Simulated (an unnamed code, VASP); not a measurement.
# SnSb (Stistaite): VASP beside the unnamed code, part 2 of 2

Wanted: the spread between two codes on one cell, functional and k mesh. Of the first pair: The cell is taken from a series of runs on this material, whose earlier steps may have relaxed, scaled, displaced or heated it; both programs get it as it stands.

VASP 6.6.1 and the unnamed code.

So far: The starting structure; VASP: relaxation of cell and atoms, PBEsol; the unnamed code: relaxation of cell and atoms, PBEsol; Comparison.

## Step 5: VASP: relaxation of cell and atoms, LDA

Level of this step: LDA; plane waves and PAW (Sn_d, Sb) (VASP).

The relaxed volume is the usual yardstick between codes: in a stiff, nearly cubic crystal its relative difference is about their pressure difference at one cell divided by the bulk modulus.

INCAR reads:

```
SYSTEM = SnSb
PREC = Accurate
ENCUT = 500
EDIFF = 1E-07
NELM = 120
ISMEAR = 1
SIGMA = 0.2
LREAL = .FALSE.
ALGO = Normal
GGA = CA
NBANDS = 15
LORBIT = 11
LWAVE = .FALSE.
LCHARG = .FALSE.
ISIF = 3
IBRION = 2
NSW = 80
EDIFFG = -0.005
LASPH = .TRUE.
GGA_COMPAT = .FALSE.
NELMIN = 4
KPAR = 2
```

POSCAR reads:

```
SnSb
1.0
    2.1363236616      1.2334070826      3.4898562430
   -2.1363236616      1.2334070826      3.4898562430
    0.0000000000     -2.4668141652      3.4898562430
Sn Sb
1 1
Direct
    0.0000000000      0.0000000000      0.0000000000
    0.5000000474      0.5000000474      0.5000000474
```

KPOINTS reads:

```
Automatic mesh
0
Gamma
12 12 12
0 0 0
```

Potentials, in the order of the species: Sn_d and Sb (LDA family, release 64).

Run with:

```sh
$ mpirun -np 2 vasp_std
```

Numbers of over 12 decimals in the logs are rounded to 6 here.

Output:

```text
[banner, memory and clock lines left out]
running    2 mpi-ranks, on    1 nodes
[...]
LDA part: xc-table for (Slater(with rela. corr.)+CA(PZ))
 , standard interpolation
 POSCAR, INCAR and KPOINTS ok, starting setup
[...]
entering main loop
       N       E                     dE             d eps       ncg     rms          rms(c)
DAV:   1     0.115062438056E+03    0.11506E+03   -0.86304E+03  5712   0.140E+03
DAV:   2    -0.183770723742E+00   -0.11525E+03   -0.11277E+03  6447   0.353E+02
DAV:   3    -0.915230420871E+01   -0.89685E+01   -0.88866E+01  7098   0.883E+01
DAV:   4    -0.938359538095E+01   -0.23129E+00   -0.23124E+00  6596   0.157E+01
[...]
DAV:   9    -0.935650644586E+01   -0.99348E-05   -0.11209E-04  7308   0.962E-02    0.271E-02
DAV:  10    -0.935650773807E+01   -0.12922E-05   -0.76515E-06  7414   0.362E-02    0.731E-03
DAV:  11    -0.935650775722E+01   -0.19148E-07   -0.67681E-07  7325   0.749E-03
   1 F= -.93565078E+01 E0= -.93561992E+01  d E =-.935651E+01
[...]
DAV:   3    -0.935650540472E+01    0.11187E-04   -0.30413E-05  7442   0.891E-02    0.268E-03
DAV:   4    -0.935650507465E+01    0.33007E-06   -0.11767E-06  6636   0.114E-02    0.129E-03
DAV:   5    -0.935650493829E+01    0.13635E-06   -0.63802E-08  4375   0.302E-03    0.385E-04
DAV:   6    -0.935650493055E+01    0.77407E-08   -0.28269E-08  4123   0.243E-03
   2 F= -.93565049E+01 E0= -.93561963E+01  d E =0.282667E-05
 trial-energy change:    0.000003  1 .order    0.000001   -0.000005    0.000006
 step:   0.2392(harm=  0.4443)  dis= 0.00000  next Energy=    -9.356508 (dE=-0.587E-06)
[...]
N       E                     dE             d eps       ncg     rms          rms(c)
DAV:   1    -0.935654137959E+01   -0.36441E-04   -0.73121E-04  7224   0.445E-01    0.316E-02
DAV:   2    -0.935651460446E+01    0.26775E-04   -0.46561E-05  7315   0.120E-01    0.140E-02
DAV:   3    -0.935650807639E+01    0.65281E-05   -0.17784E-05  7323   0.681E-02    0.206E-03
DAV:   4    -0.935650788354E+01    0.19285E-06   -0.68353E-07  6531   0.876E-03    0.999E-04
DAV:   5    -0.935650780435E+01    0.79193E-07   -0.36085E-08  3815   0.229E-03
   3 F= -.93565078E+01 E0= -.93561990E+01  d E =-.471273E-07
[...]
reached required accuracy - stopping structural energy minimisation
```

Hardware: 2 MPI ranks of Intel Xeon at 2.60GHz (Ice Lake), shared host.

Parts of OUTCAR (step 5):

```text
  Total        0.0000194      0.0000194     -0.0026093      0.0000000     -0.0000000      0.0000000
  in kB        0.0005638      0.0005638     -0.0757830      0.0000000     -0.0000000      0.0000000
  external PRESSURE =      -0.0248851 kB  Pullay stress =       0.0000000 kB

 POSITION                                       TOTAL-FORCE (eV/Angst)
 -----------------------------------------------------------------------------------
     -0.00000      0.00000      0.00000        -0.000000     -0.000000      0.000000
     -0.00000      0.00000      5.23447         0.000000      0.000000     -0.000000
 -----------------------------------------------------------------------------------
    total drift:                                0.000000     -0.000000     -0.000055

  FREE ENERGIE OF THE ION-ELECTRON SYSTEM (eV)
  ---------------------------------------------------
  free  energy   TOTEN  =        -9.3565078043 eV

  energy  without entropy=       -9.3555814183  energy(sigma->0) =       -9.35619901

[... 2 parts as in an earlier step ...]

[... 2 further parts left out ...]
[key lines of the parts left out:]
E-fermi :   7.6614
```

## Step 6: unnamed code: relaxation of cell and atoms, LDA

Its own start cell and the same functional (in two slightly different forms), mesh and smearing now go to the unnamed code, which takes its cutoff from its data sets.

The two relaxations start from unlike cells of this crystal, so only their ends are compared.

input.yaml reads:

```yaml
crystal:
  lattice:
    - [2.1514272177, 1.2421270833, 3.5147233254]
    - [-2.1514272177, 1.2421270833, 3.5147233254]
    - [0.0, -2.4842541665, 3.5147233254]
  atoms:
    - { symbol: Sn, position: [0.0, 0.0, 0.0] }
    - { symbol: Sb, position: [0.5, 0.5, 0.5] }
kpoints:
  mp_grid: { grid: [12, 12, 12] }
hamiltonian:
  xc: lda
  pseudopotentials: { kind: paw, paw: { folder: soft_1 }, xc_functional: pbe }
scf:
  occupations: { method: methfessel_paxton, width: 0.2 }
output:
  forces: true
  stress: true
  eigenvalues: true
relax:
  adjacent_minimum: "off"
  f_tol: 0.001
  max_steps: 60
  cell: { stress_tol: 0.01 }
```

Run with:

```sh
$ dft run input.yaml --threads 4 --pin off --max-ram 16384MiB --backend cpu --events-out ev --progress --plain --runs-dir out
```

Output:

```text
[...]
Crystal: 2 atoms, lattice volume = 56.355 Å³
Basis set: ecut = 420 eV, 1067 PW (Γ)
Bands: 19, of which v1, the nominal top of the filled ones, is band 15 counted from 1 (14 counted from 0)
Symmetry: 12 space group operations
[...]
k-points: 189 of 1728
[...]
k-point 188: bands = [... 11 lower, 2.2376, 10.4031, 10.4031, 11.4599, 11.4599, 11.8525, 12.2607, 20.1748]
--- Relaxed structure (4 steps of the walk, 4 accepted, 1 SCFs on fresh bases) ---
[...]
cell:  # Å, volume = 55.0540 Å³
    - [2.134973, 1.232627, 3.486690]
    - [-2.134973, 1.232627, 3.486690]
    - [0, -2.465254, 3.486690]
  atoms:
    - { symbol: Sn, position: [0, 0, 0] }
    - { symbol: Sb, position: [0.500000, 0.500000, 0.500000] }
[key lines of the parts left out:]
SCF converged after 6 iterations
Free energy (F): -12215.527430 eV
Fermi energy:    10.594581 eV
P = ⅓ Tr σ = -0.0026 GPa (-0.026 kbar)
```

The job ended after 12 s (4 threads of Arm Neoverse V2, shared host; peak memory 0.48 GiB).

## Step 7: Comparison

What differs besides the data sets and the points named for the pairs above, as far as they apply: the two LDA forms differ slightly; the data sets hold 29 valence electrons in the unnamed code (on its PAW soft_1 files) and 19 in VASP; VASP's log shows a relativistic correction to its local exchange, the unnamed code's none. Total energies have different zeros and are not compared.

The two programs side by side:

```
                                         quantity  unnamed  VASP  difference
                                      volume (Å³)   55.05  55.17     -0.20 %
edge a after relaxation, in the typed setting (Å)   4.270  4.273     -0.07 %
```

## Step 8: Summary of results

```
difference in volume (relaxation of cell and atoms, PBEsol) : -0.11 %
difference in volume (relaxation of cell and atoms, LDA)    : -0.20 %
```

What this shows: The difference in volume is -0.20 % (relaxation of cell and atoms, LDA), within the 1.2 % picked in this series as the mark of a large difference, as far as the stopping tolerances let one tell. The data sets hold unlike numbers of valence electrons (29 in the unnamed code and 19 in VASP), so part of the differences may come from the potentials. Such differences can come from data sets, numerical settings and the points named under the comparisons, not from the functional's error against experiment.

[Lines on the potential files, build, host, timing and source positions are cut from VASP's logs without a mark.]

[Logs are printed without paths, hosts, clocks, repeated set-up lines and the standing remarks that a program may print on its own settings, such as how far it seeks lower states.]

[Hosts, paths, dates, database ids (printed as entryN), source tags and the programs' standing remarks are cut or masked in the printed files.]

[VASP runs that did not converge can be left out without a line of their own.]
